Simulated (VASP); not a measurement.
# AcBr3: NMR shieldings, part 2 of 3

Aim: NMR shielding tensors and field gradients of AcBr3. The cell has space group P6_3/m. The start is a cell from a database of measured crystal structures.

VASP 6.6.1, plane waves and PAW; the level of theory is named at each step.

So far. Step 2 (Ground state): The cell has a gap of 3.78 eV on this mesh and a pressure of -2.9 GPa, which holds the misfit of the given cell and coordinates with this functional, and any error of cutoff, mesh and data sets. Spin-orbit coupling is left out, which can shift or reorder these edges. Forces of up to 0.37 eV/Å remain in these settings, with PBE data sets under LDA.

The database entry behind the starting cell is an old determination (1948), so it need not match the best structure at ambient conditions.

## Step 3: Shielding tensors

This step: chemical shifts by linear response (GIPAW), LDA; plane waves and PAW (Ac, Br) (VASP 6.6.1).

LCHIMAG computes the induced currents by linear response. It needs tightly converged orbitals and a cutoff well above the default; LEFG adds the field gradients at no cost.

File INCAR:

```
SYSTEM = AcBr3
PREC = Accurate
ENCUT = 310
EDIFF = 1E-09
NELM = 100
ISMEAR = 0
SIGMA = 0.01
LREAL = .FALSE.
ALGO = Normal
GGA = CA
NBANDS = 40
LASPH = .TRUE.
LWAVE = .FALSE.
LCHARG = .FALSE.
KPAR = 4
LCHIMAG = .TRUE.
LEFG = .TRUE.
DQ = 0.001
ICHIBARE = 1
LNMR_SYM_RED = .TRUE.
```

File POSCAR:

```
AcBr3
1.0
    8.0700000000      0.0000000000      0.0000000000
   -4.0350000000      6.9888250085      0.0000000000
    0.0000000000      0.0000000000      4.6900000000
Ac Br
2 6
Direct
    0.6666666667      0.3333333333      0.7500000000
    0.3333333333      0.6666666667      0.2500000000
    0.2919999999      0.9170000000      0.7500000000
    0.9170000000      0.6250000001      0.2500000000
    0.6250000001      0.7080000001      0.7500000000
    0.7080000001      0.0830000000      0.2500000000
    0.0830000000      0.3749999999      0.7500000000
    0.3749999999      0.2919999999      0.2500000000
```

File KPOINTS:

```
Automatic mesh
0
Gamma
3 3 4
0 0 0
```

Potentials, in the order of the species: Ac and Br (PBE family, release 64).

The run is started by

```
> mpirun -np 8 vasp_std
```

Log:

```text
[banner, memory and clock lines left out]
running    8 mpi-ranks, on    1 nodes
 distrk:  each k-point on    2 cores,    4 groups
 distr:  one band on    1 cores,    2 groups

 POSCAR found type information on POSCAR AcBr
 POSCAR found :  2 types and       8 ions
|                                                                             |
|           W    W    AA    RRRRR   N    N  II  N    N   GGGG   !!!           |
|           W    W   A  A   R    R  NN   N  II  NN   N  G    G  !!!           |
|           W    W  A    A  R    R  N N  N  II  N N  N  G       !!!           |
|           W WW W  AAAAAA  RRRRR   N  N N  II  N  N N  G  GGG   !            |
|           WW  WW  A    A  R   R   N   NN  II  N   NN  G    G                |
|           W    W  A    A  R    R  N    N  II  N    N   GGGG   !!!           |
|                                                                             |
|     For optimal performance we recommend to set                             |
|       NCORE = 2 up to number-of-cores-per-socket                            |
|     NCORE specifies how many cores store one orbital (NPAR=cpu/NCORE).      |
|     This setting can greatly improve the performance of VASP for DFT.       |
|     The default, NCORE=1 might be grossly inefficient on modern             |
|     multi-core architectures or massively parallel machines. Do your        |
|     Unfortunately you need to use the default for GW and RPA                |
|     calculations (for HF NCORE is supported but not extensively tested      |
|     yet).                                                                   |
|                                                                             |

 [... a notice as in an earlier step ...]

 LDA part: xc-table for (Slater(with rela. corr.)+CA(PZ))
 , standard interpolation
 POSCAR, INCAR and KPOINTS ok, starting setup
 FFT: planning ... GRIDC
 FFT: planning ... GRID_SOFT
 FFT: planning ... GRID
 WAVECAR not read
 entering main loop
       N       E                     dE             d eps       ncg     rms          rms(c)
DAV:   1     0.538757092553E+03    0.53876E+03   -0.18797E+04   720   0.929E+02
DAV:   2     0.263483408846E+02   -0.51241E+03   -0.50511E+03  1008   0.298E+02
DAV:   3    -0.369732318753E+02   -0.63322E+02   -0.62987E+02  1080   0.104E+02
DAV:   4    -0.394614126242E+02   -0.24882E+01   -0.24768E+01  1104   0.244E+01
DAV:   5    -0.396047958007E+02   -0.14338E+00   -0.14328E+00  1240   0.460E+00    0.181E+01
DAV:   6    -0.391013905936E+02    0.50341E+00   -0.10618E+00   912   0.411E+00    0.117E+01
DAV:   7    -0.390945611493E+02    0.68294E-02   -0.13324E+00  1192   0.475E+00    0.139E+00
DAV:   8    -0.390570917369E+02    0.37469E-01   -0.36121E-01   864   0.268E+00    0.485E-01
DAV:   9    -0.390588251910E+02   -0.17335E-02   -0.40361E-02   904   0.102E+00    0.181E-01
DAV:  10    -0.390589918304E+02   -0.16664E-03   -0.29796E-03  1336   0.251E-01    0.992E-02
DAV:  11    -0.390590077266E+02   -0.15896E-04   -0.11385E-04   976   0.489E-02    0.167E-02
DAV:  12    -0.390590054757E+02    0.22510E-05   -0.14052E-05  1032   0.201E-02    0.121E-02
DAV:  13    -0.390590079970E+02   -0.25213E-05   -0.24471E-05  1120   0.212E-02    0.719E-03
DAV:  14    -0.390590065027E+02    0.14943E-05   -0.59050E-06  1008   0.129E-02    0.224E-03
DAV:  15    -0.390590064367E+02    0.65947E-07   -0.20820E-06  1104   0.554E-03    0.118E-03
DAV:  16    -0.390590064541E+02   -0.17354E-07   -0.12232E-07  1064   0.166E-03    0.665E-04
DAV:  17    -0.390590064540E+02    0.11232E-09   -0.44304E-08  1080   0.109E-03    0.173E-04
DAV:  18    -0.390590064572E+02   -0.31905E-08   -0.20057E-08  1088   0.491E-04    0.289E-04
DAV:  19    -0.390590064542E+02    0.29427E-08   -0.62706E-09   896   0.417E-04    0.116E-04
DAV:  20    -0.390590064541E+02    0.13688E-09   -0.26648E-09   696   0.220E-04
ion   1
     0.0000000     0.0000000    -0.0000000    -0.1646883     0.0000000     0.0000000
     0.0000709     0.0000000    -0.0000000    -0.1646883     0.0000000     0.0000000
     0.0000976     0.0000000    -0.0000000    -0.1646883     0.0000000     0.0000000
     0.0001345     0.0000000    -0.0000000    -0.1646883     0.0000000     0.0000000
     0.0001852     0.0000000    -0.0000000    -0.1646883     0.0000000     0.0000000

     0.0000000     0.0000000    -0.0000000    26.0292168     0.0000000     0.0000001
     0.0000709     0.0000000    -0.0000000    25.9760929     0.0000000     0.0000001
     0.0000976     0.0000000    -0.0000000    25.9526073     0.0000000     0.0000001
     0.0001345     0.0000000    -0.0000000    25.9179222     0.0000000     0.0000001
     0.0001852     0.0000000    -0.0000000    25.8669259     0.0000000     0.0000001

ion   2
     0.0000000     0.0000000    -0.0000000    -0.1646883    -0.0000000     0.0000000
     0.0000709     0.0000000    -0.0000000    -0.1646883    -0.0000000     0.0000000
     0.0000976     0.0000000    -0.0000000    -0.1646883    -0.0000000     0.0000000
     0.0001345     0.0000000    -0.0000000    -0.1646883    -0.0000000     0.0000000
     0.0001852     0.0000000    -0.0000000    -0.1646883    -0.0000000     0.0000000

     0.0000000     0.0000000    -0.0000000    26.0292168    -0.0000000     0.0000001
     0.0000709     0.0000000    -0.0000000    25.9760929    -0.0000000     0.0000001
     0.0000976     0.0000000    -0.0000000    25.9526073    -0.0000000     0.0000001
     0.0001345     0.0000000    -0.0000000    25.9179222    -0.0000000     0.0000001
     0.0001852     0.0000000    -0.0000000    25.8669259    -0.0000000     0.0000001

ion   3
     0.0000000     0.2600640    -0.0000000    -0.0998213    -0.0000000     0.7233441
     0.0000501     0.2600640    -0.0000000    -0.0998213    -0.0000000     0.7233441
     0.0000689     0.2600640    -0.0000000    -0.0998212    -0.0000000     0.7233441
     0.0000949     0.2600640    -0.0000000    -0.0998212    -0.0000000     0.7233441
     0.0001307     0.2600640    -0.0000000    -0.0998212    -0.0000000     0.7233441

     0.0000000    14.4151224    -0.0000000    -8.3973580    -0.0000000    55.8497326
     0.0000501    14.4144447    -0.0000000    -8.3969772    -0.0000000    55.8471503
     0.0000689    14.4140668    -0.0000000    -8.3967661    -0.0000000    55.8457157
     0.0000949    14.4134554    -0.0000000    -8.3964254    -0.0000000    55.8433982
     0.0001307    14.4124711    -0.0000000    -8.3958781    -0.0000000    55.8396729

ion   4
     0.0000000    -0.7564664    -0.0000000    -0.0998213    -0.0000000    -0.1364500
     0.0000501    -0.7564664    -0.0000000    -0.0998213    -0.0000000    -0.1364500
     0.0000689    -0.7564664    -0.0000000    -0.0998212    -0.0000000    -0.1364500
[...]
RMM:   8    -0.262701416348E+03   -0.37975E-04   -0.89907E-05  2415   0.198E-02
RMM:   9    -0.262701420922E+03   -0.45738E-05   -0.22660E-05  2456   0.713E-03
RMM:  10    -0.262701421529E+03   -0.60775E-06   -0.13512E-06  2269   0.226E-03
RMM:  11    -0.262701421594E+03   -0.64640E-07   -0.30607E-07  2041   0.761E-04
RMM:  12    -0.262701421603E+03   -0.92695E-08   -0.20970E-08  1643   0.256E-04
RMM:  13    -0.262701421604E+03   -0.10788E-08   -0.48769E-09  1142   0.110E-04
RMM:  14    -0.262701421604E+03   -0.14427E-09   -0.29524E-10   797   0.715E-05
BDIR= 3  IDIR= 1  IQ=  1
DAV:   1    -0.852008815337E+03   -0.85201E+03   -0.64836E-02  1440   0.953E-01
DAV:   2    -0.852009744555E+03   -0.92922E-03   -0.92922E-03  1712   0.441E-01
DAV:   3    -0.852009798185E+03   -0.53631E-04   -0.53631E-04  2168   0.899E-02
DAV:   4    -0.852009799289E+03   -0.11039E-05   -0.11038E-05  1856   0.125E-02
DAV:   5    -0.852009799311E+03   -0.22013E-07   -0.22123E-07  1896   0.165E-03
DAV:   6    -0.852009799313E+03   -0.16212E-08   -0.15903E-08  1728   0.369E-04
DAV:   7    -0.852009799313E+03   -0.10868E-09   -0.10534E-09  1016   0.858E-05
       N       E                     dE             d eps       ncg     rms
RMM:   1    -0.244117867377E+03   -0.24412E+03   -0.41409E+02  1636   0.692E+01
RMM:   2    -0.260336704765E+03   -0.16219E+02   -0.57731E+01  2216   0.194E+01
RMM:   3    -0.262443223189E+03   -0.21065E+01   -0.73655E+00  2505   0.622E+00
RMM:   4    -0.262672135864E+03   -0.22891E+00   -0.52489E-01  2426   0.164E+00
RMM:   5    -0.262688873222E+03   -0.16737E-01   -0.63572E-02  2516   0.526E-01
RMM:   6    -0.262691150168E+03   -0.22769E-02   -0.62109E-03  2437   0.169E-01
RMM:   7    -0.262691408894E+03   -0.25873E-03   -0.11036E-03  2507   0.595E-02
RMM:   8    -0.262691446788E+03   -0.37894E-04   -0.89866E-05  2428   0.197E-02
RMM:   9    -0.262691451324E+03   -0.45365E-05   -0.22373E-05  2469   0.708E-03
RMM:  10    -0.262691451931E+03   -0.60706E-06   -0.13566E-06  2299   0.225E-03
RMM:  11    -0.262691451996E+03   -0.65077E-07   -0.30925E-07  2062   0.762E-04
RMM:  12    -0.262691452006E+03   -0.93249E-08   -0.21408E-08  1660   0.255E-04
RMM:  13    -0.262691452007E+03   -0.10511E-08   -0.48101E-09  1135   0.109E-04
RMM:  14    -0.262691452007E+03   -0.13887E-09   -0.27636E-10   799   0.709E-05
BDIR= 3  IDIR= 2  IQ= -1
DAV:   1    -0.852010652299E+03   -0.85201E+03   -0.64820E-02  1440   0.953E-01
DAV:   2    -0.852011582950E+03   -0.93065E-03   -0.93065E-03  1712   0.441E-01
DAV:   3    -0.852011640720E+03   -0.57771E-04   -0.57771E-04  2176   0.936E-02
DAV:   4    -0.852011641879E+03   -0.11587E-05   -0.11587E-05  1816   0.131E-02
DAV:   5    -0.852011641909E+03   -0.30019E-07   -0.30057E-07  1848   0.186E-03
DAV:   6    -0.852011641912E+03   -0.28349E-08   -0.27024E-08  1760   0.435E-04
DAV:   7    -0.852011641912E+03   -0.19952E-09   -0.11448E-09   992   0.101E-04
       N       E                     dE             d eps       ncg     rms
RMM:   1    -0.244169951138E+03   -0.24417E+03   -0.41458E+02  1636   0.692E+01
RMM:   2    -0.260356219055E+03   -0.16186E+02   -0.57718E+01  2222   0.194E+01
RMM:   3    -0.262449980601E+03   -0.20938E+01   -0.72393E+00  2507   0.617E+00
RMM:   4    -0.262674246095E+03   -0.22427E+00   -0.51860E-01  2428   0.164E+00
RMM:   5    -0.262691076182E+03   -0.16830E-01   -0.64248E-02  2517   0.535E-01
RMM:   6    -0.262693392480E+03   -0.23163E-02   -0.63425E-03  2439   0.172E-01
RMM:   7    -0.262693654319E+03   -0.26184E-03   -0.11069E-03  2511   0.609E-02
RMM:   8    -0.262693693867E+03   -0.39548E-04   -0.92485E-05  2434   0.201E-02
RMM:   9    -0.262693698588E+03   -0.47205E-05   -0.23528E-05  2490   0.723E-03
RMM:  10    -0.262693699224E+03   -0.63613E-06   -0.13819E-06  2288   0.230E-03
RMM:  11    -0.262693699292E+03   -0.67814E-07   -0.33414E-07  2052   0.779E-04
RMM:  12    -0.262693699301E+03   -0.95247E-08   -0.20312E-08  1643   0.258E-04
RMM:  13    -0.262693699302E+03   -0.10232E-08   -0.48777E-09  1135   0.111E-04
RMM:  14    -0.262693699302E+03   -0.12551E-09   -0.25134E-10   788   0.714E-05
BDIR= 3  IDIR= 2  IQ=  0
DAV:   1    -0.852009800666E+03   -0.85201E+03   -0.54461E-10   960   0.154E-04
DAV:   2    -0.852009800666E+03   -0.28422E-10   -0.27478E-10   960   0.129E-04
       N       E                     dE             d eps       ncg     rms
RMM:   1    -0.244178662161E+03   -0.24418E+03   -0.41463E+02  1636   0.692E+01
RMM:   2    -0.260363343201E+03   -0.16185E+02   -0.57703E+01  2221   0.194E+01
RMM:   3    -0.262457517634E+03   -0.20942E+01   -0.72427E+00  2507   0.617E+00
RMM:   4    -0.262681969974E+03   -0.22445E+00   -0.51893E-01  2428   0.164E+00
RMM:   5    -0.262698799522E+03   -0.16830E-01   -0.64244E-02  2516   0.535E-01
RMM:   6    -0.262701114845E+03   -0.23153E-02   -0.63395E-03  2436   0.172E-01
RMM:   7    -0.262701376444E+03   -0.26160E-03   -0.11056E-03  2510   0.609E-02
RMM:   8    -0.262701415947E+03   -0.39503E-04   -0.92345E-05  2421   0.201E-02
RMM:   9    -0.262701420663E+03   -0.47163E-05   -0.23499E-05  2473   0.723E-03
RMM:  10    -0.262701421297E+03   -0.63413E-06   -0.13753E-06  2257   0.230E-03
RMM:  11    -0.262701421364E+03   -0.67151E-07   -0.32985E-07  2022   0.775E-04
RMM:  12    -0.262701421374E+03   -0.94932E-08   -0.20232E-08  1621   0.260E-04
RMM:  13    -0.262701421375E+03   -0.10723E-08   -0.51257E-09  1134   0.113E-04
RMM:  14    -0.262701421375E+03   -0.13063E-09   -0.25082E-10   784   0.718E-05
BDIR= 3  IDIR= 2  IQ=  1
DAV:   1    -0.852006970234E+03   -0.85201E+03   -0.64829E-02  1440   0.953E-01
DAV:   2    -0.852007901194E+03   -0.93096E-03   -0.93096E-03  1712   0.441E-01
DAV:   3    -0.852007958730E+03   -0.57537E-04   -0.57537E-04  2184   0.934E-02
DAV:   4    -0.852007959863E+03   -0.11324E-05   -0.11324E-05  1816   0.128E-02
DAV:   5    -0.852007959893E+03   -0.29871E-07   -0.29915E-07  1840   0.184E-03
DAV:   6    -0.852007959895E+03   -0.26359E-08   -0.26392E-08  1752   0.427E-04
DAV:   7    -0.852007959896E+03   -0.34902E-09   -0.16209E-09  1016   0.108E-04
       N       E                     dE             d eps       ncg     rms
RMM:   1    -0.244185094774E+03   -0.24419E+03   -0.41464E+02  1636   0.692E+01
RMM:   2    -0.260367876338E+03   -0.16183E+02   -0.57683E+01  2221   0.194E+01
RMM:   3    -0.262462564804E+03   -0.20947E+01   -0.72457E+00  2507   0.617E+00
RMM:   4    -0.262687191604E+03   -0.22463E+00   -0.51919E-01  2428   0.164E+00
RMM:   5    -0.262704020785E+03   -0.16829E-01   -0.64232E-02  2517   0.535E-01
RMM:   6    -0.262706335846E+03   -0.23151E-02   -0.63447E-03  2441   0.172E-01
RMM:   7    -0.262706596461E+03   -0.26061E-03   -0.10963E-03  2515   0.608E-02
RMM:   8    -0.262706635974E+03   -0.39513E-04   -0.92665E-05  2437   0.202E-02
RMM:   9    -0.262706640698E+03   -0.47241E-05   -0.23537E-05  2488   0.726E-03
RMM:  10    -0.262706641338E+03   -0.63954E-06   -0.14038E-06  2284   0.232E-03
RMM:  11    -0.262706641404E+03   -0.65906E-07   -0.31945E-07  2051   0.775E-04
RMM:  12    -0.262706641413E+03   -0.94798E-08   -0.20141E-08  1640   0.260E-04
RMM:  13    -0.262706641414E+03   -0.10800E-08   -0.53470E-09  1135   0.113E-04
RMM:  14    -0.262706641414E+03   -0.12989E-09   -0.23760E-10   788   0.716E-05
       N       E                     dE             d eps       ncg     rms
RLQ:   1    -0.148340867652E+01   -0.14834E+01   -0.99751E+00  1230   0.346E+01
RLQ:   2    -0.207453313655E+01   -0.59112E+00   -0.99297E-01  1958   0.292E+00
RLQ:   3    -0.210900744403E+01   -0.34474E-01   -0.69821E-02  2199   0.579E-01
RLQ:   4    -0.211093517396E+01   -0.19277E-02   -0.55214E-03  2305   0.152E-01
RLQ:   5    -0.211114024040E+01   -0.20507E-03   -0.59508E-04  2314   0.417E-02
RLQ:   6    -0.211115944372E+01   -0.19203E-04   -0.56858E-05  2337   0.137E-02
RLQ:   7    -0.211116217110E+01   -0.27274E-05   -0.94685E-06  2267   0.456E-03
RLQ:   8    -0.211116248302E+01   -0.31192E-06   -0.10087E-06  2169   0.155E-03
RLQ:   9    -0.211116253171E+01   -0.48693E-07   -0.16670E-07  1757   0.554E-04
RLQ:  10    -0.211116253796E+01   -0.62505E-08   -0.21193E-08  1359   0.217E-04
RLQ:  11    -0.211116253895E+01   -0.98534E-09   -0.33006E-09  1042   0.108E-04
```

The job ended after 15 min (8 MPI ranks of AMD EPYC 7R43, shared host; peak memory 2.8 GiB).

[end of part 2 of 3]

[Lines on the potential files, build, host, timing and source positions are cut from VASP's logs without a mark.]

[Logs are printed without paths, hosts, clocks, repeated set-up lines and the standing remarks that a program may print on its own settings, such as how far it seeks lower states.]

[Hosts, paths, dates, database ids (printed as entryN), source tags and the programs' standing remarks are cut or masked in the printed files.]
